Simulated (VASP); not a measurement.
# CmAs: a set of VASP runs, part 3 of 3

Aim: see what CmAs gives as the level of theory, the job and the settings change. Left out of this account: 3 further runs (bands with LAK and optics: it ended without a result to show; vcrelax: its energy ran away). The start is a cell from a database of measured crystal structures.

VASP 6.6.1, plane waves and PAW; the level of theory is named at each step.

Still holding for the runs below: The cell holds one magnetic atom, so no antiferromagnetic order fits into it. The k-mesh is coarse for a metal.

So far, pressure (GPa): step 2 (reference run, PBE) 0.485; step 3 (self-consistent run (LDA, through ASE), changed input) -5.54.

## (4) Full relaxation (PBE + rVV10 + U, through ASE) (continued)

Level of this step: PBE with rVV10, DFT+U (Cm f 4 eV), spin-polarised from a ferromagnetic start (one magnetic atom a cell); plane waves and PAW (Cm, As) (VASP).

OUTCAR, selected parts (step 4):

```text
  LATTYP: Found a face centered cubic cell.
 ALAT       =     5.9010000060

The static configuration has the point symmetry O_h .

 Found     20 irreducible k-points:

   NELECT =      23.0000    total number of electrons

atom =   1  type =  1  l = 3

 onsite density matrix

spin component  1

  0.9887  0.0000  0.0000 -0.0007 -0.0000  0.0000  0.0000
  0.0000  0.9882  0.0000 -0.0000  0.0003  0.0000 -0.0000
  0.0000  0.0000  0.9888  0.0000  0.0000  0.0003  0.0000
 -0.0007 -0.0000  0.0000  0.9888  0.0000  0.0000  0.0000
 -0.0000  0.0003  0.0000  0.0000  0.9888  0.0000  0.0000
  0.0000  0.0000  0.0003  0.0000  0.0000  0.9882  0.0000
  0.0000 -0.0000  0.0000  0.0000  0.0000  0.0000  0.9890

spin component  2

  0.0101 -0.0000  0.0000  0.0084  0.0000  0.0000 -0.0000
 -0.0000  0.0157  0.0000  0.0000 -0.0043  0.0000  0.0000
  0.0000  0.0000  0.0080 -0.0000  0.0000 -0.0043 -0.0000
  0.0084  0.0000 -0.0000  0.0082  0.0000  0.0000  0.0000
  0.0000 -0.0043  0.0000  0.0000  0.0080  0.0000  0.0000
  0.0000  0.0000 -0.0043  0.0000  0.0000  0.0157  0.0000
 -0.0000  0.0000 -0.0000  0.0000  0.0000  0.0000  0.0061

 occupancies and eigenvectors

  o =  0.0007  v =  0.0000  0.0000  0.0000  0.0000  0.0000  0.0000  0.0000  0.6667  0.0000 -0.0000 -0.7454  0.0000 -0.0000  0.0000      0.0000  0.0000  0.0000  0.0000  0.0000  0.0000  0.0000  0.0000  0.0000  0.0000  0.0000  0.0000  0.0000  0.0000
  o =  0.0061  v =  0.0000  0.0000  0.0000  0.0000  0.0000  0.0000  0.0000 -0.0000  0.0108 -0.9125  0.0000  0.0242 -0.4081 -0.0128      0.0000  0.0000  0.0000  0.0000  0.0000  0.0000  0.0000  0.0000  0.0000  0.0000  0.0000  0.0000  0.0000  0.0000
  o =  0.0061  v =  0.0000  0.0000  0.0000  0.0000  0.0000  0.0000  0.0000  0.0000 -0.2746 -0.0249  0.0000 -0.6140 -0.0111  0.7395      0.0000  0.0000  0.0000  0.0000  0.0000  0.0000  0.0000  0.0000  0.0000  0.0000  0.0000  0.0000  0.0000  0.0000
  o =  0.0061  v =  0.0000  0.0000  0.0000  0.0000  0.0000  0.0000  0.0000 -0.0000  0.3019  0.0101  0.0000  0.6751  0.0045  0.6730      0.0000  0.0000  0.0000  0.0000  0.0000  0.0000  0.0000  0.0000  0.0000  0.0000  0.0000  0.0000  0.0000  0.0000
  o =  0.0176  v =  0.0000  0.0000  0.0000  0.0000  0.0000  0.0000  0.0000  0.0041 -0.9128 -0.0054  0.0037  0.4082  0.0120  0.0000      0.0000  0.0000  0.0000  0.0000  0.0000  0.0000  0.0000  0.0000  0.0000  0.0000  0.0000  0.0000  0.0000  0.0000
  o =  0.0176  v =  0.0000  0.0000  0.0000  0.0000  0.0000  0.0000  0.0000 -0.0687  0.0115 -0.4065 -0.0615 -0.0051  0.9089  0.0000      0.0000  0.0000  0.0000  0.0000  0.0000  0.0000  0.0000  0.0000  0.0000  0.0000  0.0000  0.0000  0.0000  0.0000
  o =  0.0176  v =  0.0000  0.0000  0.0000  0.0000  0.0000  0.0000  0.0000  0.7422  0.0061 -0.0376  0.6638 -0.0027  0.0841 -0.0000      0.0000  0.0000  0.0000  0.0000  0.0000  0.0000  0.0000  0.0000  0.0000  0.0000  0.0000  0.0000  0.0000  0.0000
  o =  0.9881  v =  0.0528 -0.1216  0.4036  0.0472  0.0544 -0.9024  0.0000  0.0000  0.0000  0.0000  0.0000  0.0000  0.0000  0.0000      0.0000  0.0000  0.0000  0.0000  0.0000  0.0000  0.0000  0.0000  0.0000  0.0000  0.0000  0.0000  0.0000  0.0000
  o =  0.9881  v = -0.4927 -0.6832 -0.0218 -0.4407  0.3055  0.0488 -0.0000  0.0000  0.0000  0.0000  0.0000  0.0000  0.0000  0.0000      0.0000  0.0000  0.0000  0.0000  0.0000  0.0000  0.0000  0.0000  0.0000  0.0000  0.0000  0.0000  0.0000  0.0000
  o =  0.9881  v =  0.5568 -0.5931 -0.0576  0.4980  0.2652  0.1288 -0.0000  0.0000  0.0000  0.0000  0.0000  0.0000  0.0000  0.0000      0.0000  0.0000  0.0000  0.0000  0.0000  0.0000  0.0000  0.0000  0.0000  0.0000  0.0000  0.0000  0.0000  0.0000
  o =  0.9890  v =  0.0000 -0.3478  0.4765  0.0000 -0.7777  0.2131 -0.0412  0.0000  0.0000  0.0000  0.0000  0.0000  0.0000  0.0000      0.0000  0.0000  0.0000  0.0000  0.0000  0.0000  0.0000  0.0000  0.0000  0.0000  0.0000  0.0000  0.0000  0.0000
  o =  0.9890  v = -0.0000 -0.2138 -0.7754 -0.0000 -0.4780 -0.3468  0.0656  0.0000  0.0000  0.0000  0.0000  0.0000  0.0000  0.0000      0.0000  0.0000  0.0000  0.0000  0.0000  0.0000  0.0000  0.0000  0.0000  0.0000  0.0000  0.0000  0.0000  0.0000
  o =  0.9890  v =  0.0000 -0.0003  0.0707  0.0000 -0.0006  0.0316  0.9970  0.0000  0.0000  0.0000  0.0000  0.0000  0.0000  0.0000      0.0000  0.0000  0.0000  0.0000  0.0000  0.0000  0.0000  0.0000  0.0000  0.0000  0.0000  0.0000  0.0000  0.0000
  o =  0.9895  v =  0.6667  0.0000  0.0000 -0.7454 -0.0000 -0.0000  0.0000  0.0000  0.0000  0.0000  0.0000  0.0000  0.0000  0.0000      0.0000  0.0000  0.0000  0.0000  0.0000  0.0000  0.0000  0.0000  0.0000  0.0000  0.0000  0.0000  0.0000  0.0000

 E-fermi :   7.1431

 spin component 1
 k-point     1 :       0.0000    0.0000    0.0000
  band No.  band energies     occupation
    ...
      8       2.3780      1.00000
      9       2.5339      1.00000
     10       2.7080      1.00000
     11       2.7080      1.00000
     12       2.7080      1.00000
     13       8.1549      0.00000
     14       8.1549      0.00000
     15       8.1549      0.00000
     16       8.2799      0.00000
     17       8.2799      0.00000
    ...

 k-point     2 :       0.1429    0.0000    0.0000
  band No.  band energies     occupation
    ...
     11       2.6805      1.00000
     12       2.7092      1.00000
     13       6.2364      1.00000
     14       6.8966      1.00000
     15       6.8966      1.00000
     16       8.7331      0.00000
     17       8.7331      0.00000
     18       8.7343      0.00000
     19      10.8117      0.00000

 k-point     3 :       0.2857    0.0000   -0.0000
  band No.  band energies     occupation
    ...
     11       2.6271      1.00000
     12       2.7119      1.00000
     13       4.3323      1.00000
     14       5.7221      1.00000
     15       5.7221      1.00000
     16       9.2252      0.00000
     17       9.6714      0.00000
     18       9.6714      0.00000
     19      13.0727      0.00000

 k-point     4 :       0.4286    0.0000   -0.0000
  band No.  band energies     occupation
    ...
     11       2.6385      1.00000
     12       2.7141      1.00000
     13       3.0200      1.00000
     14       5.0604      1.00000
     15       5.0604      1.00000
     16      10.3223      0.00000
     17      10.7906      0.00000
     18      10.7906      0.00000
     19      12.0973      0.00000

  Total       -0.0011407     -0.0011407     -0.0011407     -0.0000000      0.0000000      0.0000000
  in kB       -0.0349361     -0.0349361     -0.0349361     -0.0000000      0.0000000      0.0000000
  external PRESSURE =      -0.0349361 kB  Pullay stress =       0.0000000 kB

  energy-cutoff  :      400.00
  volume of cell :       52.31
      direct lattice vectors                 reciprocal lattice vectors
     4.198027733 -0.000000000  0.000000000     0.238207097 -0.137528932 -0.097247640
     2.099013866  3.635598662 -0.000000000     0.000000000  0.275057863 -0.097247640
     2.099013866  1.211866221  3.427675290    -0.000000000  0.000000000  0.291742921

 POSITION                                       TOTAL-FORCE (eV/Angst)
 -----------------------------------------------------------------------------------
      4.19803      2.42373      1.71384        -0.000000     -0.000000      0.000000
      0.00000      0.00000      0.00000         0.000000      0.000000      0.000000
 -----------------------------------------------------------------------------------
    total drift:                                0.000000      0.000000      0.000000

  FREE ENERGIE OF THE ION-ELECTRON SYSTEM (eV)
  ---------------------------------------------------
  free  energy   TOTEN  =       -23.8515760091 eV

  energy  without entropy=      -23.8512951220  energy(sigma->0) =      -23.85143557

 reached required accuracy - stopping structural energy minimisation

 total charge
# of ion       s       p       d       f       tot
--------------------------------------------------
    1        2.154   6.265   0.729   6.976  16.123
    2        1.207   1.636   0.016   0.000   2.859
--------------------------------------------------
tot          3.360   7.901   0.745   6.976  18.982

 magnetization (x)
# of ion       s       p       d       f       tot
--------------------------------------------------
    1        0.019  -0.108   0.141   6.835   6.887
    2       -0.012  -0.111   0.006   0.000  -0.117
--------------------------------------------------
tot          0.008  -0.219   0.147   6.835   6.771

[... 5 parts as in an earlier step ...]

[... 10 further parts left out ...]
```

CONTCAR:

```
Cm As
   1.00000000000000
     4.1980277326939133   -0.0000000000000000    0.0000000000000000
     2.0990138663469571    3.6355986623045178   -0.0000000000000000
     2.0990138663469571    1.2118662207681727    3.4276752903843533
  Cm              As
     1     1
Direct
     0.5000000000000000    0.5000000000000000    0.5000000000000000
     0.0000000000000000    0.0000000000000000    0.0000000000000000
```

The run keeps the 48 symmetry operations of its start, so it cannot find a distortion of lower symmetry.

The steps of the relaxation:

| step | energy less that of the first step (eV) | largest force (eV/Å) | pressure (GPa) | volume (Å³) |
| --- | --- | --- | --- | --- |
| 1 | 0.0000 | 0.0000 | 1.34 | 51.37 |
| 2 | -0.0020 | 0.0000 | -0.91 | 52.98 |
| 3 | -0.0039 | 0.0000 | 0.00 | 52.31 |

```csv
"conventional cell, symmetrised",before,after,change
a (Å),5.901,5.937,+0.6 %
b (Å),5.901,5.937,+0.6 %
c (Å),5.901,5.937,+0.6 %
volume (Å³/atom),25.69,26.16,+1.8 %
```

Final coordinates:

```cif
data_structure
_symmetry_space_group_name_H-M 'P 1'
_symmetry_Int_Tables_number 1
_cell_length_a 4.1980
_cell_length_b 4.1980
_cell_length_c 4.1980
_cell_angle_alpha 60.000
_cell_angle_beta 60.000
_cell_angle_gamma 60.000
_cell_volume 52.31
loop_
_atom_site_label
_atom_site_type_symbol
_atom_site_fract_x
_atom_site_fract_y
_atom_site_fract_z
_atom_site_occupancy
Cm1 Cm 0.50000 0.50000 0.50000 1
As2 As 0.00000 0.00000 0.00000 1
```

This step gave:

| Quantity | Value |
| --- | --- |
| free energy (TOTEN) | -23.85 eV |
| energy at zero smearing | -23.85 eV |
| Fermi energy | 7.143 eV |
| pressure | -0.003494 GPa |
| moment of the cell, from the last line of the log | 6.983 μB |
| SCF cycles over all ionic steps | 43 |

Spin moment in the PAW sphere by atom:

```
atom  spin moment in the PAW sphere (μB)
 Cm1                                6.89
 As2                               -0.12
```

It ends with forces that vanish by symmetry and a pressure of 0.00 GPa.

## (5) Summary of results

```json
{"pressure (PBE, 8×8×8 mesh, ferromagnetic start)": "0.485 GPa", "moment of the cell (PBE, 8×8×8 mesh, ferromagnetic start)": "6.97 μB", "largest site moment (PBE, 8×8×8 mesh, ferromagnetic start)": "6.74 μB on Cm1", "relaxed volume (PBE + rVV10 + U, 7×7×7 mesh, ferromagnetic start)": "26.16 Å³/atom", "relaxed conventional cell a, b, c (PBE + rVV10 + U, 7×7×7 mesh, ferromagnetic start)": "5.937, 5.937, 5.937 Å", "space group after relaxing, within 0.02 Å (held by the run) (PBE + rVV10 + U, 7×7×7 mesh, ferromagnetic start)": "Fm-3m (No. 225)"}
```

**Reading.** Total energies from different functionals or data sets have different zeros and can't be compared. Reference run: Of the spin moment in the PAW sphere by atom, the largest in size is 6.74 μB, on Cm1. Self-consistent run (LDA, through ASE), changed input: Of the spin moment in the PAW sphere by atom, the largest in size is 6.63 μB, on Cm1. Full relaxation (PBE + rVV10 + U, through ASE): The cell grew by 1.8 % in volume. Full relaxation (PBE + rVV10 + U, through ASE): Of the spin moment in the PAW sphere by atom, the largest in size is 6.89 μB, on Cm1. Spin-orbit coupling is left out, and with elements this heavy it would split and shift bands near the Fermi level. The k-sampling is coarse for a metal, so the Fermi level, moments, pressures and the shape of the cell carry errors. Only the typed magnetic starts were tried, so the magnetic ground state may differ and with it the other results. No search among competing phases was made, and a listed structure need not be the one stable at ambient conditions. All values are for a static lattice at zero temperature.

Wall times of the underlying runs (VASP, CmAs, 2 atoms), all on 1 MPI rank of AMD EPYC 7R43 (Zen 3), shared host:

| run | level | k-mesh | cutoff | wall time |
| --- | --- | --- | --- | --- |
| SCF | PBE, spin-polarised | 8×8×8 | 400 eV | 85 s |
| whole script (driven by ASE) | LDA, spin-polarised | 7×7×7 | 350 eV | 87 s |
| whole script (driven by ASE) | PBE+U+rVV10, spin-polarised | 7×7×7 | 400 eV | 3.9 min |

[Lines on the potential files, build, host, timing and source positions are cut from VASP's logs without a mark.]

[Logs are printed without paths, hosts, clocks, repeated set-up lines and the standing remarks that a program may print on its own settings, such as how far it seeks lower states.]

[Hosts, paths, dates, database ids (printed as entryN), source tags and the programs' standing remarks are cut or masked in the printed files.]

[A measured line is paired with the nearest computed mode of its activity, which favours agreement.]

[In band tables of VASP the shares of atoms and orbitals are scaled to a sum of 1 inside the atoms' spheres.]
